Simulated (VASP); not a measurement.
# HoZn (Pm-3m) in VASP: reference runs

Reference runs on HoZn: the cell as given and a disturbed copy, then over a range of volumes.

Everything below comes from runs of VASP 6.6.1. Logs are shortened: lines on timing, memory, paths and dates and some standing lists are left out, and cuts for length are marked.

## (1) The crystal as given

It takes space group Pm-3m (No. 221, cubic). The conventional cell has a = 3.548 Å, b = 3.548 Å, c = 3.548 Å, α = 90.00°, β = 90.00°, γ = 90.00°. Around Ho (site symmetry m-3m) lie 8 Zn at 3.07 Å. Zn (site symmetry m-3m) has 8 Ho at 3.07 Å as nearest neighbours.

## (2) Single point, PBE, collinear spin, ferromagnetic start

File INCAR:

```
ALGO = Normal ; EDIFF = 1E-7
ENCUT = 520 ; GGA = PE
ISIF = 2 ; ISMEAR = -1
ISPIN = 2 ; LASPH = T
LCHARG = F ; LMAXMIX = 6
LORBIT = 11 ; LREAL = F
LWAVE = F ; MAGMOM = 4 0
NBANDS = 28 ; NELM = 150
PREC = Accurate ; SIGMA = 0.05
```

File KPOINTS:

```
k-points
0
Gamma
  8 8 8
```

File POSCAR:

```
HoZn
1.0
    3.5480000000      0.0000000000      0.0000000000
    0.0000000000      3.5480000000      0.0000000000
    0.0000000000      0.0000000000      3.5480000000
Ho Zn
1 1
Direct
    0.0000000000      0.0000000000      0.0000000000
    0.5000000000      0.5000000000      0.5000000000
```

Potentials or basis: VASP PAW PBE potentials, release 64 (Ho, Zn).

Run with:

```console
$ cat potpaw_PBE.64/Ho/POTCAR potpaw_PBE.64/Zn/POTCAR > POTCAR
$ mpirun -np 1 vasp_std > vasp.out
```

OUTCAR:

```text
EDIFF = 1E-7
   ENCUT = 520
   GGA = PE
   ISIF = 2
   ISMEAR = -1
   ISPIN = 2
   LASPH = T
   LORBIT = 11
   LREAL = F
   NELM = 150
   PREC = Accurate

 ion  position               nearest neighbor table
   1  0.000  0.000  0.000-   2 3.07   2 3.07   2 3.07   2 3.07   2 3.07   2 3.07   2 3.07   2 3.07

   2  0.500  0.500  0.500-   1 3.07   1 3.07   1 3.07   1 3.07   1 3.07   1 3.07   1 3.07   1 3.07

  LATTYP: Found a simple cubic cell.
 ALAT       =     3.5480000000

  Lattice vectors:

 A1 = (   3.5480000000,   0.0000000000,   0.0000000000)
 A2 = (   0.0000000000,   3.5480000000,   0.0000000000)
 A3 = (   0.0000000000,   0.0000000000,   3.5480000000)

Analysis of symmetry for initial positions (statically):
=====================================================================
 Subroutine PRICEL returns:
 Original cell was already a primitive cell.

 Routine SETGRP: Setting up the symmetry group for a
 simple cubic supercell.

 Subroutine GETGRP returns: Found 48 space group operations
 (whereof 48 operations were pure point group operations)
 out of a pool of 48 trial point group operations.

The static configuration has the point symmetry O_h .

Analysis of symmetry for dynamics (positions and initial velocities):
=====================================================================
 Subroutine PRICEL returns:
 Original cell was already a primitive cell.

 Routine SETGRP: Setting up the symmetry group for a
 simple cubic supercell.

 Subroutine GETGRP returns: Found 48 space group operations
 (whereof 48 operations were pure point group operations)
 out of a pool of 48 trial point group operations.

The dynamic configuration has the point symmetry O_h .

Analysis of structural, dynamic, and magnetic symmetry:
=====================================================================
 Subroutine PRICEL returns:
 Original cell was already a primitive cell.

 Routine SETGRP: Setting up the symmetry group for a
 simple cubic supercell.

 Subroutine GETGRP returns: Found 48 space group operations
 (whereof 48 operations were pure point group operations)
 out of a pool of 48 trial point group operations.

The overall configuration has the point symmetry O_h .

 Subroutine INISYM returns: Found 48 space group operations
 (whereof 48 operations are pure point group operations),
 and found     1 'primitive' translations

----------------------------------------------------------------------------------------

                                     Primitive cell

  volume of cell :      44.6633

  direct lattice vectors                    reciprocal lattice vectors
     3.548000000  0.000000000  0.000000000     0.281848929  0.000000000  0.000000000
     0.000000000  3.548000000  0.000000000     0.000000000  0.281848929  0.000000000
     0.000000000  0.000000000  3.548000000     0.000000000  0.000000000  0.281848929

  length of vectors
     3.548000000  3.548000000  3.548000000     0.281848929  0.281848929  0.281848929

  position of ions in fractional coordinates (direct lattice)
     0.000000000  0.000000000  0.000000000
     0.500000000  0.500000000  0.500000000

  ion indices of the primitive-cell ions
   primitive index   ion index
                 1           1
                 2           2

----------------------------------------------------------------------------------------

 KPOINTS: k-points

Automatic generation of k-mesh.
 Grid dimensions read from file:
 generate k-points for:    8    8    8

 Generating k-lattice:

  Cartesian coordinates                     Fractional coordinates (reciprocal lattice)
     0.035231116  0.000000000  0.000000000     0.125000000  0.000000000  0.000000000
     0.000000000  0.035231116  0.000000000     0.000000000  0.125000000  0.000000000
     0.000000000  0.000000000  0.035231116     0.000000000  0.000000000  0.125000000

  Length of vectors
     0.035231116  0.035231116  0.035231116

  Shift w.r.t. Gamma in fractional coordinates (k-lattice)
     0.000000000  0.000000000  0.000000000

 Subroutine IBZKPT returns following result:
 ===========================================

 Found     35 irreducible k-points:

 Following reciprocal coordinates:
            Coordinates               Weight
  0.000000  0.000000  0.000000      1.000000
  0.125000  0.000000  0.000000      6.000000
  0.250000  0.000000  0.000000      6.000000
  0.375000  0.000000  0.000000      6.000000
  0.500000  0.000000  0.000000      3.000000
  0.125000  0.125000  0.000000     12.000000
[... 16 lines left out ...]
  0.375000  0.375000  0.125000     24.000000
  0.500000  0.375000  0.125000     24.000000
 [... further k-points ...]
   k-points           NKPTS =     35   k-points in BZ     NKDIM =     35   number of bands    NBANDS=     28
   number of dos      NEDOS =    301   number of ions     NIONS =      2
   total plane-waves  NPLWV =  21952
   dimension x,y,z NGX =    28 NGY =   28 NGZ =   28
   dimension x,y,z NGXF=    56 NGYF=   56 NGZF=   56
   ions per type =               1   1
   NGX,Y,Z   is equivalent  to a cutoff of  13.12, 13.12, 13.12 a.u.
   NGXF,Y,Z  is equivalent  to a cutoff of  26.24, 26.24, 26.24 a.u.
 SYSTEM =  unknown system
   PREC   = accura    normal or accurate (medium, high low for compatibility)
   ISTART =      0    job   : 0-new  1-cont  2-samecut
   ICHARG =      2    charge: 1-file 2-atom 10-const
   ISPIN  =      2    spin polarized calculation?
   LNONCOLLINEAR =      F non collinear calculations
   LSORBIT =      F    spin-orbit coupling
   LASPH  =      T    aspherical Exc in radial PAW
   ENCUT  =  520.0 eV  38.22 Ry    6.18 a.u.   6.60  6.60  6.60*2*pi/ulx,y,z
   NELM   =    150;   NELMIN=  2; NELMDL= -5     # of ELM steps
   EDIFF  = 0.1E-06   stopping-criterion for ELM
   LREAL  =      F    real-space projection
   EDIFFG = 0.1E-05   stopping-criterion for IOM
   NSW    =      0    number of steps for IOM
   IBRION =     -1    ionic relax: 0-MD 1-quasi-New 2-CG
   NFREE  =      0    steps in history (QN), initial steepest desc. (CG)
   ISIF   =      2    stress and relaxation
   ISYM   =      2    0-nonsym 1-usesym 2-fastsym
   POTIM  = 0.5000    time-step for ionic-motion
   TEBEG  =    0.0;   TEEND  =   0.0 temperature during run
   PSTRESS=    0.0 pullay stress
   NELECT =      33.0000    total number of electrons
   NUPDOWN=      -1.0000    fix difference up-down
   EMIN   =  10.00;   EMAX   =-10.00  energy-range for DOS
   EFERMI =   0.00;   METHOD = LEGACY
   ISMEAR =    -1;   SIGMA  =   0.05  broadening in eV -4-tet -1-fermi 0-gaus
   EFERMI_NEDOS =   21; number of points for ismear=-14 and -15
   IALGO  =     38    algorithm
   IMIX   =      4    mixing-type and parameters
     AMIX     =   0.40;   BMIX     =  1.00
     AMIX_MAG =   1.60;   BMIX_MAG =  1.00
  volume/ion in A,a.u.               =      22.33       150.70
  Fermi-wavevector in a.u.,A,eV,Ry     =   1.480003  2.796800 29.802313  2.190408
  Thomas-Fermi vector in A             =   2.594091
   LORBIT       =     11    0 simple, 1 ext, 2 COOP (PROOUT), +10 PAW based schemes
   GGA     = PE    functional components
   LHFCALC =     F    Hartree Fock is set to
   AEXX    =    0.0000 exact exchange contribution
   IVDW    =     0    specifies the selected vdW correction
   LEPSILON=     F    determine dielectric tensor
   LRPA    =     F    only Hartree local field effects (RPA)
 spin polarized calculation
  energy-cutoff  :      520.00
  volume of cell :       44.66
 maximum number of plane-waves:      1228
 NGX is ok and might be reduce to    28
   NGX = 13   NGY = 13   NGZ = 13

 number of electron      32.9999994 magnetization       3.5184698

 Free energy of the ion-electron system (eV)
  ---------------------------------------------------
  ext. energy  EPLUGINS =         0.00000000
  ---------------------------------------------------
  free energy    TOTEN  =        -8.32840384 eV

  energy without entropy =       -8.26212275  energy(sigma->0) =       -8.29526329

 E-fermi :   2.7154     XC(G=0): -10.7940

 val. band max:        2.7089379366   @ k =   0.5000   0.5000   0.0000
 cond. band min:       2.7156248129   @ k =   0.5000   0.3750   0.0000
 fundamental gap:      0.0066868763
 Fermi energy:         2.7153950870

 spin component 1

 k-point     1 :       0.0000    0.0000    0.0000
  band No.  band energies     occupation
      1     -45.3077      1.00000
      2     -20.1657      1.00000
      3     -20.1657      1.00000
      4     -20.1657      1.00000
      5      -4.5359      1.00000
      6      -4.4676      1.00000
[... 20 lines left out ...]
     27      15.5160      0.00000
     28      15.5160      0.00000
[... 683 lines left out ...]
 k-point    24 :       0.5000    0.3750    0.1250
  band No.  band energies     occupation
      1     -45.2748      1.00000
      2     -20.4839      1.00000
      3     -20.4260      1.00000
      4     -20.1546      1.00000
      5      -4.4432      1.00000
      6      -4.3596      1.00000
[... 20 lines left out ...]
     27      13.9784      0.00000
     28      15.2221      0.00000

 [... further k-points ...]

 spin component 2

 k-point     1 :       0.0000    0.0000    0.0000
  band No.  band energies     occupation
      1     -43.7471      1.00000
      2     -19.0517      1.00000
      3     -19.0517      1.00000
      4     -19.0517      1.00000
      5      -4.4659      1.00000
      6      -4.4659      1.00000
[... 20 lines left out ...]
     27      15.6558      0.00000
     28      15.6558      0.00000
[... 683 lines left out ...]
 k-point    24 :       0.5000    0.3750    0.1250
  band No.  band energies     occupation
      1     -43.7095      1.00000
      2     -19.4098      1.00000
      3     -19.3446      1.00000
      4     -19.0386      1.00000
      5      -4.4408      1.00000
      6      -4.3578      1.00000
[... 20 lines left out ...]
     27      14.2148      0.00000
     28      15.5635      0.00000

 [... further k-points ...]

------------------------ aborting loop because EDIFF is reached ----------------------------------------

  FORCE on cell =-STRESS in cart. coord.  units (eV):
  Direction    XX          YY          ZZ          XY          YZ          ZX
  --------------------------------------------------------------------------------------
  -------------------------------------------------------------------------------------
  Total        0.7728495      0.7728495      0.7728495     -0.0000000     -0.0000000      0.0000000
  in kB       27.7239219     27.7239219     27.7239219     -0.0000000     -0.0000000      0.0000000
  external PRESSURE =      27.7239219 kB  Pullay stress =       0.0000000 kB

 VOLUME and BASIS-vectors are now :
 -----------------------------------------------------------------------------
  energy-cutoff  :      520.00
  volume of cell :       44.66
      direct lattice vectors                 reciprocal lattice vectors
     3.548000000  0.000000000  0.000000000     0.281848929  0.000000000  0.000000000
     0.000000000  3.548000000  0.000000000     0.000000000  0.281848929  0.000000000
     0.000000000  0.000000000  3.548000000     0.000000000  0.000000000  0.281848929

 POSITION                                       TOTAL-FORCE (eV/Angst)
 -----------------------------------------------------------------------------------
      0.00000      0.00000      0.00000         0.000000      0.000000      0.000000
      1.77400      1.77400      1.77400         0.000000      0.000000      0.000000
 -----------------------------------------------------------------------------------
    total drift:                               -0.000000      0.000000      0.000000

  FREE ENERGIE OF THE ION-ELECTRON SYSTEM (eV)
  ---------------------------------------------------
  free  energy   TOTEN  =        -8.3284038425 eV

  energy  without entropy=       -8.2621227470  energy(sigma->0) =       -8.29526329

 total charge

# of ion       s       p       d       f       tot
--------------------------------------------------
    1        2.093   5.737   0.404  10.331  18.564
    2        0.696   0.415   9.681   0.000  10.792
--------------------------------------------------
tot          2.789   6.152  10.084  10.331  29.356

 magnetization (x)

# of ion       s       p       d       f       tot
--------------------------------------------------
    1        0.004  -0.027   0.026   3.454   3.457
    2       -0.007  -0.005   0.002   0.000  -0.010
--------------------------------------------------
tot         -0.003  -0.032   0.028   3.454   3.447
```

Run time: 88 s. Hardware: 1 thread of Intel Xeon Platinum 8559C (Emerald Rapids), shared host; peak memory 0.23 GiB.

Results:

```yaml
Free_energy: -8.3284 eV
Pressure: 2.8 GPa
Band_gap_on_the_k_mesh: none (metal or under the smearing width)
Net_moment: 3.52 μB per cell
Site_moments: Ho +3.46; Zn -0.01 μB
Valence_electrons_inside_the_program's_atomic_spheres: Ho 18.56; Zn 10.79
```

Caveat: the magnetic or orbital state may not be the lowest; spin-orbit coupling is left out, which moves the levels of the heavy elements; without U or exact exchange the f levels are misplaced, which can shift volumes.

(Continued in part 2 of 3.)
